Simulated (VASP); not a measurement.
# BiRh (P6_3/mmc) in VASP: a series of runs

Runs on BiRh. Level: PBEsol. Tasks: single point.

Everything below comes from runs of VASP 6.6.1. Logs are shortened: lines on timing, memory, paths and dates and some standing lists are left out, and cuts for length are marked.

## (1) The cell of the first run

Symmetry: P6_3/mmc, No. 194, hexagonal system. The conventional cell has a = 3.923 Å, b = 3.923 Å, c = 5.427 Å, α = 90.00°, β = 90.00°, γ = 120.00°. Within 3.5 Å of Bi (site symmetry -6m2) lie 6 Rh at 2.64 Å. Rh (site symmetry -3m) has 6 Bi at 2.64 Å and 2 Rh at 2.71 Å within 3.5 Å.

## (2) Single point, PBEsol

INCAR

```
PREC = Accurate ; ENCUT = 520
EDIFF = 1E-6 ; ISMEAR = 1
SIGMA = 0.05 ; LREAL = F
LASPH = T ; NELM = 80
ALGO = Normal ; ISIF = 2
LWAVE = F ; LCHARG = T
GGA = PS ; LELF = T
LVHAR = T ; NBANDS = 38
```

KPOINTS

```
Automatic mesh
0
Gamma
  7 7 4
```

POSCAR

```
BiRh
1.0
    3.9232145790      0.0000000000      0.0000000000
   -1.9616072895      3.3976034869      0.0000000000
    0.0000000000      0.0000000000      5.4267621301
Bi Rh
2 2
Direct
    0.3333333333      0.6666666667      0.2500000000
    0.6666666667      0.3333333333      0.7500000000
    0.0000000000      0.0000000000      0.0000000000
    0.0000000000      0.0000000000      0.5000000000
```

Potentials or basis: VASP PAW PBE potentials, release 64 (Bi_d, Rh_pv).

Started as:

```sh
$ cat potpaw_PBE.64/Bi_d/POTCAR potpaw_PBE.64/Rh_pv/POTCAR > POTCAR
$ mpirun -np 1 vasp_std > vasp.out
```

OUTCAR:

```text
PREC = Accurate
   ENCUT = 520
   EDIFF = 1E-6
   ISMEAR = 1
   LREAL = F
   LASPH = T
   NELM = 80
   ISIF = 2
   GGA = PS

 ion  position               nearest neighbor table
   1  0.333  0.667  0.250-   3 2.64   4 2.64   3 2.64   4 2.64   3 2.64   4 2.64   2 3.53   2 3.53
                             2 3.53   2 3.53   2 3.53   2 3.53
   2  0.667  0.333  0.750-   3 2.64   4 2.64   3 2.64   4 2.64   3 2.64   4 2.64   1 3.53   1 3.53
                             1 3.53   1 3.53   1 3.53   1 3.53
   3  0.000  0.000  0.000-   1 2.64   2 2.64   2 2.64   1 2.64   2 2.64   1 2.64   4 2.71   4 2.71

   4  0.000  0.000  0.500-   1 2.64   2 2.64   2 2.64   1 2.64   2 2.64   1 2.64   3 2.71   3 2.71

  LATTYP: Found a hexagonal cell.
 ALAT       =     3.9232145790
 C/A-ratio  =     1.3832437714

  Lattice vectors:

 A1 = (   3.9232145790,   0.0000000000,   0.0000000000)
 A2 = (  -1.9616072895,   3.3976034869,   0.0000000000)
 A3 = (   0.0000000000,   0.0000000000,   5.4267621301)

Analysis of symmetry for initial positions (statically):
=====================================================================
 Subroutine PRICEL returns:
 Original cell was already a primitive cell.

 Routine SETGRP: Setting up the symmetry group for a
 hexagonal supercell.

 Subroutine GETGRP returns: Found 24 space group operations
 (whereof 12 operations were pure point group operations)
 out of a pool of 24 trial point group operations.

The static configuration has the point symmetry D_3d.
 The point group associated with its full space group is D_6h.

Analysis of symmetry for dynamics (positions and initial velocities):
=====================================================================
 Subroutine PRICEL returns:
 Original cell was already a primitive cell.

 Routine SETGRP: Setting up the symmetry group for a
 hexagonal supercell.

 Subroutine GETGRP returns: Found 24 space group operations
 (whereof 12 operations were pure point group operations)
 out of a pool of 24 trial point group operations.

The dynamic configuration has the point symmetry D_3d.
 The point group associated with its full space group is D_6h.

 Subroutine INISYM returns: Found 24 space group operations
 (whereof 12 operations are pure point group operations),
 and found     1 'primitive' translations

----------------------------------------------------------------------------------------

                                     Primitive cell

[... 93 lines left out ...]
   EDIFF  = 0.1E-05   stopping-criterion for ELM
   LREAL  =      F    real-space projection
   EDIFFG = 0.1E-04   stopping-criterion for IOM
   NSW    =      0    number of steps for IOM
   IBRION =     -1    ionic relax: 0-MD 1-quasi-New 2-CG
   NFREE  =      0    steps in history (QN), initial steepest desc. (CG)
   ISIF   =      2    stress and relaxation
   ISYM   =      2    0-nonsym 1-usesym 2-fastsym
   POTIM  = 0.5000    time-step for ionic-motion
   TEBEG  =    0.0;   TEEND  =   0.0 temperature during run
   PSTRESS=    0.0 pullay stress
   NELECT =      60.0000    total number of electrons
   NUPDOWN=      -1.0000    fix difference up-down
   EMIN   =  10.00;   EMAX   =-10.00  energy-range for DOS
   EFERMI =   0.00;   METHOD = LEGACY
   ISMEAR =     1;   SIGMA  =   0.05  broadening in eV -4-tet -1-fermi 0-gaus
   EFERMI_NEDOS =   21; number of points for ismear=-14 and -15
   IALGO  =     38    algorithm
   IMIX   =      4    mixing-type and parameters
     AMIX     =   0.40;   BMIX     =  1.00
     AMIX_MAG =   1.60;   BMIX_MAG =  1.00
  volume/ion in A,a.u.               =      18.08       122.04
  Fermi-wavevector in a.u.,A,eV,Ry     =   1.538178  2.906736 32.191290  2.365993
  Thomas-Fermi vector in A             =   2.644583
   LORBIT       =      0    0 simple, 1 ext, 2 COOP (PROOUT), +10 PAW based schemes
   GGA     = PS    functional components
   LHFCALC =     F    Hartree Fock is set to
   AEXX    =    0.0000 exact exchange contribution
   IVDW    =     0    specifies the selected vdW correction
   LEPSILON=     F    determine dielectric tensor
   LRPA    =     F    only Hartree local field effects (RPA)
 non-spin polarized calculation
 Methfessel and Paxton  Order N= 1 SIGMA  =   0.05
  energy-cutoff  :      520.00
  volume of cell :       72.34
 maximum number of plane-waves:      1988
 NGX is ok and might be reduce to    30
   NGX = 15   NGY = 15   NGZ = 21

 number of electron      60.0000015 magnetization

 Free energy of the ion-electron system (eV)
  ---------------------------------------------------
  ext. energy  EPLUGINS =         0.00000000
  ---------------------------------------------------
  free energy    TOTEN  =       -24.84259550 eV

  energy without entropy =      -24.84284498  energy(sigma->0) =      -24.84267866

 E-fermi :  11.9877     XC(G=0): -12.7541

 val. band max:       11.9602315500   @ k =   0.1429   0.1429   0.0000
 cond. band min:      12.0254936820   @ k =   0.2857   0.1429   0.0000
 fundamental gap:      0.0652621319
 Fermi energy:        11.9876563609

 k-point     1 :       0.0000    0.0000    0.0000
  band No.  band energies     occupation
      1     -34.6332      2.00000
      2     -34.3602      2.00000
      3     -34.3602      2.00000
      4     -34.3188      2.00000
      5     -34.3188      2.00000
      6     -34.2464      2.00000
[... 973 lines left out ...]
     37      20.7222      0.00000
     38      20.7222      0.00000

------------------------ aborting loop because EDIFF is reached ----------------------------------------

  FORCE on cell =-STRESS in cart. coord.  units (eV):
  Direction    XX          YY          ZZ          XY          YZ          ZX
  --------------------------------------------------------------------------------------
  -------------------------------------------------------------------------------------
  Total       11.0966324     11.0966324     10.8450065     -0.0000000      0.0000000      0.0000000
  in kB      245.7798310    245.7798305    240.2065569     -0.0000000      0.0000000      0.0000000
  external PRESSURE =     243.9220728 kB  Pullay stress =       0.0000000 kB

 VOLUME and BASIS-vectors are now :
 -----------------------------------------------------------------------------
  energy-cutoff  :      520.00
  volume of cell :       72.34
      direct lattice vectors                 reciprocal lattice vectors
     3.923214579  0.000000000  0.000000000     0.254893017  0.147162552  0.000000000
    -1.961607290  3.397603487  0.000000000     0.000000000  0.294325104  0.000000000
     0.000000000  0.000000000  5.426762130     0.000000000  0.000000000  0.184271943

 POSITION                                       TOTAL-FORCE (eV/Angst)
 -----------------------------------------------------------------------------------
     -0.00000      2.26507      1.35669         0.000000     -0.000000      0.000000
      1.96161      1.13253      4.07007        -0.000000      0.000000      0.000000
      0.00000      0.00000      0.00000         0.000000      0.000000      0.000000
      0.00000      0.00000      2.71338         0.000000      0.000000      0.000000
 -----------------------------------------------------------------------------------
    total drift:                               -0.000000      0.000000      0.000000

  FREE ENERGIE OF THE ION-ELECTRON SYSTEM (eV)
  ---------------------------------------------------
  free  energy   TOTEN  =       -24.8425955029 eV

  energy  without entropy=      -24.8428449799  energy(sigma->0) =      -24.84267866
```

Wall time 95 s (1 thread of Intel Xeon 8259CL, shared host); peak memory 0.21 GiB.

Results:

```yaml
Free_energy: -24.8426 eV
Pressure: 24.4 GPa
Band_gap_on_the_k_mesh: zero (band 30 reaches 13.82 eV, above the bottom of band 31 at 10.73 eV)
```

Caveat: the PAW data sets were made with another functional, which shifts forces and pressure a little; spin-orbit coupling is left out, which moves the levels of the heavy elements.

## (3) Single point, PBEsol

This run uses another cell than the first one, of 18.91 Å³/atom, 1.045 times its volume.

INCAR

```
SYSTEM = BiRh
PREC = Accurate
ENCUT = 520
EDIFF = 1E-6
ISMEAR = 1
SIGMA = 0.05
LREAL = .FALSE.
LASPH = .TRUE.
NELM = 60
ALGO = Normal
ISIF = 2
LWAVE = .FALSE.
LCHARG = .FALSE.
GGA = PS
NBANDS = 38
```

KPOINTS

```
Automatic mesh
0
G
  7 7 4
  0 0 0
```

POSCAR

```
BiRh
1.0
    3.9817786545      0.0000000000      0.0000000000
   -1.9908893273      3.4483214641      0.0000000000
    0.0000000000      0.0000000000      5.5077705229
Bi Rh
2 2
Direct
    0.3333333333      0.6666666667      0.2500000000
    0.6666666667      0.3333333333      0.7500000000
    0.0000000000      0.0000000000      0.0000000000
    0.0000000000      0.0000000000      0.5000000000
```

Potentials or basis: VASP PAW PBE potentials, release 64 (Bi_d, Rh_pv).

Started as:

```sh
$ cat potpaw_PBE.64/Bi_d/POTCAR potpaw_PBE.64/Rh_pv/POTCAR > POTCAR
$ mpirun -np 1 vasp_std > vasp.out
```

Run time: 97 s. Hardware: 1 thread of Intel Xeon 8259CL, shared host; peak memory 0.22 GiB.

Results (log left out):

```
Free energy            : -25.2381 eV
Pressure               : 14.4 GPa
Band gap on the k mesh : zero (band 30 reaches 12.88 eV, above the bottom of band 31 at 10.05 eV)
```

Stress tensor (GPa, compression positive):
```
14.74  0.00  0.00
 0.00 14.74  0.00
 0.00  0.00 13.60
```

Levels at points of the mesh, in eV from the Fermi level:
| k point | band 26 | band 27 | band 28 | band 29 | band 30 | band 31 | band 32 | band 33 | band 34 | band 35 |
| --- | --- | --- | --- | --- | --- | --- | --- | --- | --- | --- |
| (0.00, 0.00, 0.00) | -2.34 | -1.22 | -1.22 | 1.44 | 1.44 | 1.47 | 3.35 | 3.58 | 4.99 | 4.99 |
| (0.00, 0.00, 0.50) | -2.43 | -2.43 | -2.43 | -0.20 | -0.20 | 3.73 | 3.73 | 3.73 | 3.73 | 5.76 |

Caveat: the PAW data sets were made with another functional, which shifts forces and pressure a little; spin-orbit coupling is left out, which moves the levels of the heavy elements.

## (4) Single point, PBEsol

This run uses another cell than the first one, of 19.73 Å³/atom, 1.091 times its volume.

INCAR

```
SYSTEM = BiRh
PREC = Accurate ; ENCUT = 520
EDIFF = 1E-6 ; ISMEAR = 1
SIGMA = 0.05 ; LREAL = .FALSE.
LASPH = .TRUE. ; NELM = 100
ALGO = Normal ; ISIF = 2
LWAVE = .FALSE. ; LCHARG = .FALSE.
GGA = PS ; NBANDS = 38
```

KPOINTS is that of step 3.

POSCAR

```
BiRh
1.0
    4.0386688929      0.0000000000      0.0000000000
   -2.0193344465      3.4975898557      0.0000000000
    0.0000000000      0.0000000000      5.5864635908
Bi Rh
2 2
Direct
    0.3333333333      0.6666666667      0.2500000000
    0.6666666667      0.3333333333      0.7500000000
    0.0000000000      0.0000000000      0.0000000000
    0.0000000000      0.0000000000      0.5000000000
```

Potentials or basis: VASP PAW PBE potentials, release 64 (Bi_d, Rh_pv).

Started as:

```sh
$ cat potpaw_PBE.64/Bi_d/POTCAR potpaw_PBE.64/Rh_pv/POTCAR > POTCAR
$ mpirun -np 1 vasp_std > vasp.out
```

OUTCAR:

```text
SYSTEM = BiRh
   PREC = Accurate
   ENCUT = 520
   EDIFF = 1E-6
   ISMEAR = 1
   LREAL = .FALSE.
   LASPH = .TRUE.
   NELM = 100
   ISIF = 2
   GGA = PS

 ion  position               nearest neighbor table
   1  0.333  0.667  0.250-   3 2.72   4 2.72   3 2.72   4 2.72   3 2.72   4 2.72   2 3.64   2 3.64
                             2 3.64   2 3.64   2 3.64   2 3.64
   2  0.667  0.333  0.750-   3 2.72   4 2.72   3 2.72   4 2.72   3 2.72   4 2.72   1 3.64   1 3.64
                             1 3.64   1 3.64   1 3.64   1 3.64
   3  0.000  0.000  0.000-   1 2.72   2 2.72   2 2.72   1 2.72   2 2.72   1 2.72   4 2.79   4 2.79

   4  0.000  0.000  0.500-   1 2.72   2 2.72   2 2.72   1 2.72   2 2.72   1 2.72   3 2.79   3 2.79

[... 1186 lines left out ...]
  -------------------------------------------------------------------------------------
  Total        3.4970923      3.4970923      2.6863149     -0.0000000     -0.0000000     -0.0000000
  in kB       71.0024885     71.0024884     54.5410377     -0.0000000     -0.0000000     -0.0000000
  external PRESSURE =      65.5153382 kB  Pullay stress =       0.0000000 kB

 VOLUME and BASIS-vectors are now :
 -----------------------------------------------------------------------------
  energy-cutoff  :      520.00
  volume of cell :       78.91
      direct lattice vectors                 reciprocal lattice vectors
     4.038668893  0.000000000  0.000000000     0.247606334  0.142955584  0.000000000
    -2.019334446  3.497589856  0.000000000     0.000000000  0.285911168  0.000000000
     0.000000000  0.000000000  5.586463591     0.000000000  0.000000000  0.179004120

 POSITION                                       TOTAL-FORCE (eV/Angst)
 -----------------------------------------------------------------------------------
     -0.00000      2.33173      1.39662        -0.000000      0.000000      0.000000
      2.01933      1.16586      4.18985        -0.000000      0.000000      0.000000
      0.00000      0.00000      0.00000         0.000000      0.000000      0.000000
      0.00000      0.00000      2.79323         0.000000      0.000000      0.000000
 -----------------------------------------------------------------------------------
    total drift:                               -0.000000      0.000000      0.000000

  FREE ENERGIE OF THE ION-ELECTRON SYSTEM (eV)
  ---------------------------------------------------
  free  energy   TOTEN  =       -25.4515846921 eV

  energy  without entropy=      -25.4511665126  energy(sigma->0) =      -25.45144530
```

OSZICAR:

```text
N       E                     dE             d eps       ncg     rms          rms(c)
DAV:   1     0.790666930345E+03    0.79067E+03   -0.33460E+04  1860   0.207E+03
DAV:   2     0.455365595510E+02   -0.74513E+03   -0.72680E+03  1838   0.610E+02
DAV:   3    -0.230270917412E+02   -0.68564E+02   -0.66194E+02  2046   0.187E+02
DAV:   4    -0.257706709253E+02   -0.27436E+01   -0.27331E+01  2088   0.382E+01
DAV:   5    -0.258848670963E+02   -0.11420E+00   -0.11418E+00  2496   0.794E+00    0.106E+01
DAV:   6    -0.255571297900E+02    0.32774E+00   -0.64962E-01  2088   0.688E+00    0.492E+00
DAV:   7    -0.254769504407E+02    0.80179E-01   -0.23635E-01  2248   0.426E+00    0.239E+00
DAV:   8    -0.254529605352E+02    0.23990E-01   -0.10933E-01  2018   0.238E+00    0.292E-01
DAV:   9    -0.254516245802E+02    0.13360E-02   -0.10352E-02  2250   0.100E+00    0.605E-02
DAV:  10    -0.254515766164E+02    0.47964E-04   -0.41297E-04  2252   0.211E-01    0.301E-02
DAV:  11    -0.254515854319E+02   -0.88155E-05   -0.47318E-05  2374   0.461E-02    0.560E-03
DAV:  12    -0.254515846921E+02    0.73985E-06   -0.51454E-06  1920   0.180E-02
   1 F= -.25451585E+02 E0= -.25451445E+02  d E =-.418179E-03
```

It took 92 s on 1 thread of Intel Xeon 8259CL, shared host; peak memory 0.22 GiB.

Results:

```
Free energy            : -25.4516 eV
Pressure               : 6.6 GPa
Band gap on the k mesh : zero (band 30 reaches 12.03 eV, above the bottom of band 31 at 9.42 eV)
```

Levels at points of the mesh, in eV from the Fermi level:
```tsv
k point	band 26	band 27	band 28	band 29	band 30	band 31	band 32	band 33	band 34	band 35
(0.00, 0.00, 0.00)	-2.19	-1.13	-1.13	1.38	1.38	1.38	3.34	3.44	4.75	4.75
(0.00, 0.00, 0.50)	-2.26	-2.26	-2.26	-0.26	-0.26	3.56	3.56	3.56	3.56	5.77
```

Caveat: the PAW data sets were made with another functional, which shifts forces and pressure a little; spin-orbit coupling is left out, which moves the levels of the heavy elements.

## (5) Overview

```csv
cell,gap on the mesh (eV),pressure (GPa)
"a = 3.923, b = 3.923, c = 5.427 Å, angles 90.0, 90.0, 120.0°, 4 atoms",none,24.4
"a = 3.982, b = 3.982, c = 5.508 Å, angles 90.0, 90.0, 120.0°, 4 atoms",none,14.4
"a = 4.039, b = 4.039, c = 5.586 Å, angles 90.0, 90.0, 120.0°, 4 atoms",none,6.6
```

Alike in all rows: task single point; level PBEsol; potentials or basis VASP PAW PBE potentials, release 64 (Bi_d, Rh_pv); no spin polarisation; k mesh 7 × 7 × 4; cutoff (eV) 520; smearing methfessel-paxton 0.05 eV.

Caveats: the PAW data sets were made with another functional, which shifts forces and pressure a little; spin-orbit coupling is left out, which moves the levels of the heavy elements.

Absolute energies hang on the potentials; compare differences alone.
